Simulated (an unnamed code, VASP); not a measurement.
**BaCd2P2 in two plane-wave programs**

Wanted: the spread between two codes on one cell, functional and k mesh.

Method: plane waves, with VASP 6.6.1 beside it; single point at LDA, in the unnamed code.

### 1. Set-up

The structure is trigonal, space group P-3m1 (No. 164). Conventional cell: a = 4.437 Å, b = 4.437 Å, c = 7.615 Å, α = 90.00°, β = 90.00°, γ = 120.00°. Nearest to Ba lie 6 P at 3.28 Å. Cd has 4 P at 2.68 to 2.76 Å nearest. Nearest to P lie 4 Cd at 2.68 to 2.76 Å and 3 Ba at 3.28 Å. Farther neighbours are not listed.

### 2. VASP: single point, LDA

A single point gives forces, pressure and levels at one fixed geometry, so differences don't come from the geometry; what else differs is listed under the comparison.

Lines of VASP's logs that name or quote its potential files are left out.

INCAR

```
SYSTEM = BaCd2P2
PREC = Accurate
ENCUT = 400
EDIFF = 1E-07
NELM = 100
ISMEAR = 0
SIGMA = 0.01
LREAL = .FALSE.
ALGO = Normal
GGA = CA
NBANDS = 28
LORBIT = 11
LWAVE = .FALSE.
LCHARG = .FALSE.
KPAR = 2
```

POSCAR

```
BaCd2P2
1.0
    4.4372007001      0.0000000000      0.0000000000
   -2.2186003501      3.8427285280      0.0000000000
    0.0000000000      0.0000000000      7.6148527900
Ba Cd P
1 2 2
Direct
    0.0000000000      0.0000000000      0.0000000000
    0.3333333333      0.6666666667      0.6303119600
    0.6666666667      0.3333333333      0.3696880400
    0.3333333333      0.6666666667      0.2684285500
    0.6666666667      0.3333333333      0.7315714500
```

KPOINTS

```
Automatic mesh
0
Gamma
5 5 3
0 0 0
```

Potentials, in the order of the species: Ba_sv_GW, Cd and P (PBE family, release 64).

Started as:

```
$ mpirun -np 2 vasp_std
```

Numbers of over 12 decimals in the logs are rounded to 6 here.

What it wrote:

```text
[banner, memory and clock lines left out]
running    2 mpi-ranks, on    1 nodes
 distrk:  each k-point on    1 cores,    2 groups
 distr:  one band on    1 cores,    1 groups

 POSCAR found type information on POSCAR BaCdP
 POSCAR found :  3 types and       5 ions
|                                                                             |
|               ----> ADVICE to this user running VASP <----                  |
|                                                                             |
|     You enforced a specific xc type in the INCAR file but a different       |
|     [... a line on the potential file left out ...]
|     I HOPE YOU KNOW WHAT YOU ARE DOING!                                     |
|                                                                             |

 LDA part: xc-table for (Slater(with rela. corr.)+CA(PZ))
 , standard interpolation
 POSCAR, INCAR and KPOINTS ok, starting setup
 FFT: planning ... GRIDC
 FFT: planning ... GRID_SOFT
 FFT: planning ... GRID
 WAVECAR not read
 entering main loop
       N       E                     dE             d eps       ncg     rms          rms(c)
DAV:   1     0.372636841245E+03    0.37264E+03   -0.16161E+04   672   0.118E+03
DAV:   2     0.133639238351E+02   -0.35927E+03   -0.35177E+03   832   0.417E+02
DAV:   3    -0.223994915687E+02   -0.35763E+02   -0.34698E+02  1080   0.141E+02
DAV:   4    -0.236833404112E+02   -0.12838E+01   -0.12797E+01  1096   0.266E+01
DAV:   5    -0.236928021019E+02   -0.94617E-02   -0.94533E-02   916   0.173E+00    0.783E+00
DAV:   6    -0.218187226808E+02    0.18741E+01   -0.56700E+00   784   0.198E+01    0.703E+00
DAV:   7    -0.218330511975E+02   -0.14329E-01   -0.14862E+00   912   0.862E+00    0.362E+00
DAV:   8    -0.218160371736E+02    0.17014E-01   -0.92069E-02   792   0.234E+00    0.111E+00
DAV:   9    -0.218098296823E+02    0.62075E-02   -0.20695E-02   880   0.129E+00    0.154E-01
DAV:  10    -0.218100166561E+02   -0.18697E-03   -0.22083E-03   904   0.320E-01    0.110E-01
DAV:  11    -0.218100474513E+02   -0.30795E-04   -0.10553E-04  1016   0.805E-02    0.207E-02
DAV:  12    -0.218100472282E+02    0.22308E-06   -0.12357E-05   840   0.276E-02    0.963E-03
DAV:  13    -0.218100476655E+02   -0.43733E-06   -0.13302E-06   984   0.865E-03    0.391E-03
DAV:  14    -0.218100476911E+02   -0.25633E-07   -0.60236E-08   488   0.189E-03
   1 F= -.21810048E+02 E0= -.21810048E+02  d E =-.392707E-68
```

Hardware: 2 MPI ranks of Intel Xeon 6975P-C (Granite Rapids), shared host.

OUTCAR, selected parts (step 2):

```text
ion  position               nearest neighbor table
   1  0.000  0.000  0.000-
   2  0.333  0.667  0.630-   5 2.68   5 2.68   5 2.68   4 2.76   3 3.24   3 3.24   3 3.24
   3  0.667  0.333  0.370-   4 2.68   4 2.68   4 2.68   5 2.76   2 3.24   2 3.24   2 3.24
   4  0.333  0.667  0.268-   3 2.68   3 2.68   3 2.68   2 2.76
   5  0.667  0.333  0.732-   2 2.68   2 2.68   2 2.68   3 2.76

  LATTYP: Found a hexagonal cell.
 ALAT       =     4.4372007001
 C/A-ratio  =     1.7161389138

 Subroutine GETGRP returns: Found 12 space group operations
 (whereof 12 operations were pure point group operations)

The static configuration has the point symmetry D_3d.

 Found     12 irreducible k-points:

   k-points           NKPTS =     12   k-points in BZ     NKDIM =     12   number of bands    NBANDS=     28

   dimension x,y,z NGX =    30 NGY =   30 NGZ =   50
   dimension x,y,z NGXF=    60 NGYF=   60 NGZF=  100

   ENCUT  =  400.0 eV  29.40 Ry    5.42 a.u.   7.24  7.24 12.42*2*pi/ulx,y,z

   NELECT =      44.0000    total number of electrons

 k-points in reciprocal lattice and weights: Automatic mesh
   0.00000000  0.00000000  0.00000000       0.013
   0.20000000  0.00000000  0.00000000       0.080
   0.40000000  0.00000000  0.00000000       0.080
   0.20000000  0.20000000  0.00000000       0.080
   0.40000000  0.20000000  0.00000000       0.080
   0.00000000  0.00000000  0.33333333       0.027
   0.20000000  0.00000000  0.33333333       0.080
   0.00000000  0.20000000  0.33333333       0.080
   0.40000000  0.00000000  0.33333333       0.080
   0.00000000  0.40000000  0.33333333       0.080
   0.20000000  0.20000000  0.33333333       0.160
   0.40000000  0.20000000  0.33333333       0.160

 average (electrostatic) potential at core
       1 -82.3290       2 -37.7426       3 -37.7426       4 -83.9310       5 -83.9310

 E-fermi :   3.6926

 k-point     1 :       0.0000    0.0000    0.0000
  band No.  band energies     occupation
    ...
     18       2.4923      2.00000
     19       2.4923      2.00000
     20       3.4803      2.00000
     21       3.5706      2.00000
     22       3.5706      2.00000
     23       4.1470      0.00000
     24       4.2603      0.00000
     25       5.5173      0.00000
     26       6.3745      0.00000
     27       6.3745      0.00000
    ...

 k-point     2 :       0.2000    0.0000    0.0000
  band No.  band energies     occupation
    ...
     18       0.9987      2.00000
     19       1.8005      2.00000
     20       2.2560      2.00000
     21       2.9363      2.00000
     22       3.0137      2.00000
     23       5.1030      0.00000
     24       5.2400      0.00000
     25       6.3479      0.00000
     26       6.7922      0.00000
     27       7.0521      0.00000
    ...

 k-point     3 :       0.4000    0.0000    0.0000
  band No.  band energies     occupation
    ...
     18      -0.0825      2.00000
     19       1.4416      2.00000
     20       1.8521      2.00000
     21       2.0811      2.00000
     22       2.4142      2.00000
     23       4.6277      0.00000
     24       6.2566      0.00000
     25       6.7365      0.00000
     26       7.4106      0.00000
     27       8.2085      0.00000
    ...

  Total       -3.5615861     -3.5615861     -3.6141207      0.0000000      0.0000000      0.0000000
  in kB      -43.9484683    -43.9484683    -44.5967231      0.0000000      0.0000000      0.0000000
  external PRESSURE =     -44.1645532 kB  Pullay stress =       0.0000000 kB

  energy-cutoff  :      400.00
  volume of cell :      129.84
      direct lattice vectors                 reciprocal lattice vectors
     4.437200700  0.000000000  0.000000000     0.225367313  0.130115879  0.000000000
    -2.218600350  3.842728528  0.000000000     0.000000000  0.260231758  0.000000000
     0.000000000  0.000000000  7.614852790     0.000000000  0.000000000  0.131322302

 POSITION                                       TOTAL-FORCE (eV/Angst)
 -----------------------------------------------------------------------------------
      0.00000      0.00000      0.00000         0.000000      0.000000      0.000000
     -0.00000      2.56182      4.79973        -0.000000     -0.000000      0.001459
      2.21860      1.28091      2.81512         0.000000      0.000000     -0.001459
     -0.00000      2.56182      2.04404        -0.000000     -0.000000     -0.006835
      2.21860      1.28091      5.57081         0.000000      0.000000      0.006835
 -----------------------------------------------------------------------------------
    total drift:                                0.000000      0.000000      0.000000

  FREE ENERGIE OF THE ION-ELECTRON SYSTEM (eV)
  ---------------------------------------------------
  free  energy   TOTEN  =       -21.8100476911 eV

  energy  without entropy=      -21.8100476911  energy(sigma->0) =      -21.81004769

 total charge
# of ion       s       p       d       f       tot
--------------------------------------------------
    1        1.881   4.486   0.135   0.015   6.516
    2        0.471   0.336   9.513   0.000  10.320
    3        0.471   0.336   9.513   0.000  10.320
    4        1.031   1.428   0.000   0.000   2.459
    5        1.031   1.428   0.000   0.000   2.459
--------------------------------------------------
tot          4.884   8.015  19.162   0.015  32.075

[... 3 further parts left out ...]
```

The PAW data sets were made with PBE, though LDA sets exist; this is a small mismatch.

### 3. The unnamed code: single point, LDA

The unnamed code runs on its default PAW (the set named soft_2) files.

The same cell, functional (in two slightly different forms), mesh and smearing now go to the unnamed code, which takes its cutoff from its data sets.

input.yaml

```yaml
crystal:
  lattice:
    - [4.4372007001, 0.0, 0.0]
    - [-2.2186003501, 3.842728528, 0.0]
    - [0.0, 0.0, 7.61485279]
  atoms:
    - { symbol: Ba, position: [0.0, 0.0, 0.0] }
    - { symbol: Cd, position: [0.3333333333, 0.6666666667, 0.63031196] }
    - { symbol: Cd, position: [0.6666666667, 0.3333333333, 0.36968804] }
    - { symbol: P, position: [0.3333333333, 0.6666666667, 0.26842855] }
    - { symbol: P, position: [0.6666666667, 0.3333333333, 0.73157145] }
hamiltonian:
  xc: lda
  pseudopotentials: { kind: paw }
kpoints:
  mp_grid: { grid: [5, 5, 3] }
scf:
  occupations: { method: gaussian, width: 0.01 }
  n_extra_bands: 5
output:
  forces: true
  stress: true
  eigenvalues: true
```

Started as:

```
$ dft run input.yaml --threads 2 --pin off --max-ram 4608MiB --backend cpu --events-out ev --progress --plain --runs-dir out
```

What it wrote:

```text
scf.n_extra_bands = 5 over 30 filled bands (N_el = 60.0): the run solves 35 bands
Engine: dft, aarch64-unknown-linux-gnu
Pseudopotentials: kind: paw
Pseudopotential: Ba, paw, valence charge 10, recommended cutoff 420 eV (normal), Ba.paw
Pseudopotential: Cd, paw, valence charge 20, recommended cutoff 420 eV (normal), Cd.paw
Pseudopotential: P, paw, valence charge 5, recommended cutoff 420 eV (normal), P.paw
Functional definition: SPW92
  exchange = slater_x
  correlation = pw_c
Crystal: 5 atoms, lattice volume = 129.841 Å³
Basis set: ecut = 420 eV, 2551 PW (Γ)
Bands: 35, of which v1, the nominal top of the filled ones, is band 30 counted from 1 (29 counted from 0)
Symmetry: 12 space group operations
Space group: P-3m1 (ITA 164), of the structure as read, at distance tolerance 5.1e-5 Å
k-points: 12 of 75
Non-local potential: Ba, projectors of the file, l = 0: 3, l = 1: 2, l = 2: 2, l = 3: 2
Non-local potential: Cd, projectors of the file, l = 0: 3, l = 1: 2, l = 2: 2, l = 3: 1
Non-local potential: P, projectors of the file, l = 0: 2, l = 1: 2, l = 2: 2
PAW form: soft (Blöchl's): semilocal exchange-correlation on the pseudo side does not see the compensation charge
PAW frozen core: Ba, regenerated for the run's functional, and the local potential with it (the file was generated under x = pbe(κ = 0.804, μ = 0.219515), c = pbe(β = 0.066725))
PAW frozen core: Cd, regenerated for the run's functional, and the local potential with it (the file was generated under x = pbe(κ = 0.804, μ = 0.219515), c = pbe(β = 0.066725))
PAW frozen core: P, regenerated for the run's functional, and the local potential with it (the file was generated under x = pbe(κ = 0.804, μ = 0.219515), c = pbe(β = 0.066725))
PAW one-centre angular grid: Ba, 194 points (default); XC on 64 Gauss nodes
PAW one-centre angular grid: Cd, 590 points (default); XC on 64 Gauss nodes
PAW one-centre angular grid: P, 110 points (default); XC on 64 Gauss nodes
Initial density: superposition of atomic densities (neutral atoms: chi_scale 0, normalization atom), corrected by the library's trained network
Initial wavefunctions: pseudopotential atomic-orbital guess
Functional: x = slater, c = lda
SCF iter   1: F=—  HF=-23470.292684 eV  |F-HF|=—  |Δ(HF+E_count)|=         —  Δρ=7.27e-3  dr2=6.96e-2  ethr=1.77e-3  ⟨swp⟩=9.1  Hψ=2073  notcnv=0
preconditioner: auto → Resta (q_TF=auto, 2.399 Å⁻¹)  ε∞=5.4  [insulator: Δε(μ)=0.473 eV  Ē_g=10.051 eV  σ=0.010 eV  W_gap=1.00  n_scr=34 (ndim 8)  ℏωp=21.1 eV  f_vac=0.023  D(μ)=0.00/eV (n_scr^D=0)  ε∞_Penn≈5.4]
SCF iter   2: F=—  HF=-23470.272998 eV  |F-HF|=—  |Δ(HF+E_count)|=   1.97e-2  Δρ=2.99e-3  dr2=1.33e-2  ethr=1.16e-4  ⟨swp⟩=2.2  Hψ=925  notcnv=0  defer=12
SCF iter   3: F=—  HF=-23470.269437 eV  |F-HF|=—  |Δ(HF+E_count)|=   3.56e-3  Δρ=8.72e-4  dr2=8.99e-4  ethr=2.21e-5  ⟨swp⟩=3.0  Hψ=591  notcnv=0  defer=12
SCF iter   4: F=—  HF=-23470.269252 eV  |F-HF|=—  |Δ(HF+E_count)|=   1.85e-4  Δρ=2.34e-4  dr2=8.53e-5  ethr=1.50e-6  ⟨swp⟩=2.1  Hψ=751  notcnv=0  defer=12
SCF iter   5: F=—  HF=-23470.269232 eV  |F-HF|=—  |Δ(HF+E_count)|=   2.00e-5  Δρ=5.64e-5  dr2=5.86e-6  ethr=1.42e-7  ⟨swp⟩=2.3  Hψ=753  notcnv=0  defer=12
SCF iter   6: F=—  HF=-23470.269233 eV  |F-HF|=—  |Δ(HF+E_count)|=   1.30e-6  Δρ=1.39e-5  dr2=7.82e-7  ethr=9.77e-9  ⟨swp⟩=2.3  Hψ=744  notcnv=0  defer=12
SCF iter   7: F=-23470.269233 eV  HF=-23470.269233 eV  |F-HF|=1.10e-8  |Δ(HF+E_count)|=   1.12e-8  Δρ=4.96e-6  dr2=5.68e-8  ethr=1.67e-10  ⟨swp⟩=10.4  Hψ=2491  notcnv=0
SCF 1 converged in 7 iterations: F = -23470.269233 eV  dr2 = 5.68e-8
  greatest PAW one-centre occupation: 1.000 electrons in one spin orbital (limit 2), on the Cd atom at site 2 (counted from 0), in its partial waves of l = 0
SCF converged after 7 iterations
Free energy (F): -23470.269233 eV
Harris-Foulkes:  -23470.269233 eV  (|F-HF|=1.10e-8)
Internal energy: -23470.269233 eV  (E = F + TS)
E sigma→0 (E₀):  -23470.269233 eV
Fermi energy:    9.233466 eV
--- Per-component energies (eV) ---
  E_band       = -991.939168
  E_kinetic    = 1316.943195
  E_local      = -9043.925828  (includes V_loc(G=0)·N_el)
  E_nonlocal   = 210.596262
  E_hartree    = 4180.194685
  E_xc         = -640.198934
  E_vxc        = -700.295841  (∫ρ·V_xc dr)
  E_paw        = -14031.061518  (= ΣΔE_a)
  E_vpaw       = -1135.653533  (= ΣTr[D̂ρ^β])
  E_aug_tail   = 0.000025  (compensation charges beyond the density's cutoff)
  E_ewald      = -5464.867476
  E_core_change = 2.050356  (= ΣΔE_core)
  E_smearing   = -0.000000  (= −TS)
  E_closure    = 0.000000  (closes the sum)
  Σ components = -23470.269233   (vs F -23470.269233, Δ=0.00e0)
--- Forces (eV/Å), atoms counted from 1 ---
  atom   1  Ba    -0.00000000    -0.00000000     0.00000000
  atom   2  Cd    -0.00000000     0.00000000    -0.00316943
  atom   3  Cd     0.00000000    -0.00000000     0.00316943
  atom   4  P     -0.00000000     0.00000000     0.03846566
  atom   5  P      0.00000000    -0.00000000    -0.03846566
  max |Σ_I F_I| component: 2.78e-17 eV/Å
--- Stress (GPa, compression-positive) ---
       -4.429335      -0.000000       0.000000
       -0.000000      -4.429335      -0.000000
        0.000000      -0.000000      -4.466134
  P = ⅓ Tr σ = -4.4416 GPa (-44.416 kbar)
--- Band table (eV; the first three rows and the last of 12) ---
  k-point 0: bands = [... 26 lower, 7.8886, 8.8714, 8.9591, 8.9591, 9.5077, 9.6260, 10.9098, 11.7614, ... 1 higher]
  k-point 1: bands = [... 26 lower, 8.0923, 8.0923, 8.6030, 8.6030, 9.5166, 10.4931, 11.5233, 11.7900, ... 1 higher]
  k-point 2: bands = [... 26 lower, 7.1893, 7.6527, 8.3278, 8.4063, 10.4854, 10.6171, 11.7253, 12.1814, ... 1 higher]
  k-point 11: bands = [... 26 lower, 6.2685, 6.9833, 7.3549, 7.8068, 10.7164, 11.7265, 12.0570, 12.3124, ... 1 higher]
```

Wall time 4 s (2 threads of Arm Neoverse N1, shared host); peak memory 0.38 GiB; 7.5 s of CPU time.

The column dr2 measures how far the density is from self-consistency, as an energy; F and HF (Harris–Foulkes) agree once it is small.

The run ends at a pressure of -4.44 GPa, with forces up to 0.038 eV/Å.

### 4. Comparison

Known differences besides the PAW data sets themselves: the two LDA forms differ slightly; the data sets hold 60 valence electrons in the unnamed code (default PAW (the set named soft_2) files) and 44 in VASP; the cutoff is 420 eV in the unnamed code and 400 eV in VASP; the unnamed code makes its cores anew for this functional, VASP keeps those of its PBE data sets. Total energies have different zeros and are not compared.

The two programs side by side:

| quantity | unnamed code | VASP | difference |
| --- | --- | --- | --- |
| gap on the k mesh (eV) | 0.549 | 0.576 | -0.028 |

At this near-relaxed geometry the largest component of a force difference is 45 meV/Å.

### 5. Looking for the cause

The difference is large enough to ask for its cause, so further runs change the set-up of one program at a time, as the table lists.

| run | r.m.s. force difference (meV/Å) |
| --- | --- |
| as above | 17 |
| cores kept as stored, as VASP does, whose cores stay as stored | 16 |
| unnamed code's all-electron LAPW method | 16 |
| unnamed code's larger PAW set (cutoff 620 eV) | 16 |
| norm-conserving potentials (cutoff 1388 eV) | 15 |

Wall times of the further runs, in the table's order: the unnamed code 3.8 s, the unnamed code 21 s, the unnamed code 8.8 s and the unnamed code 22 s, on 2 threads of Arm Neoverse N1, shared host.

### 6. Outcome

| Property | Result |
| --- | --- |
| r.m.s. force difference (single point, LDA) | 17 meV/Å |

**Reading.** The r.m.s. force difference is 17 meV/Å (single point, LDA), beyond the 12 meV/Å picked in this series as the mark of a large difference. For single point, LDA: no further run halves the r.m.s. force difference; only the unnamed code's side was varied, and the unnamed code's runs with other potentials lie closer to each other than to VASP, which for this quantity points to VASP's side; this was not tested here. The all-electron run, which needs no data set, lies 16 meV/Å from VASP, against 17 for the unnamed code's PAW result. How closely two codes agree says nothing of how well the functional describes the real material.

[Lines on the potential files, build, host, timing and source positions are cut from VASP's logs without a mark.]

[Logs are printed without paths, hosts, clocks, repeated set-up lines and the standing remarks that a program may print on its own settings, such as how far it seeks lower states.]

[Hosts, paths, dates, database ids (printed as entryN), source tags and the programs' standing remarks are cut or masked in the printed files.]
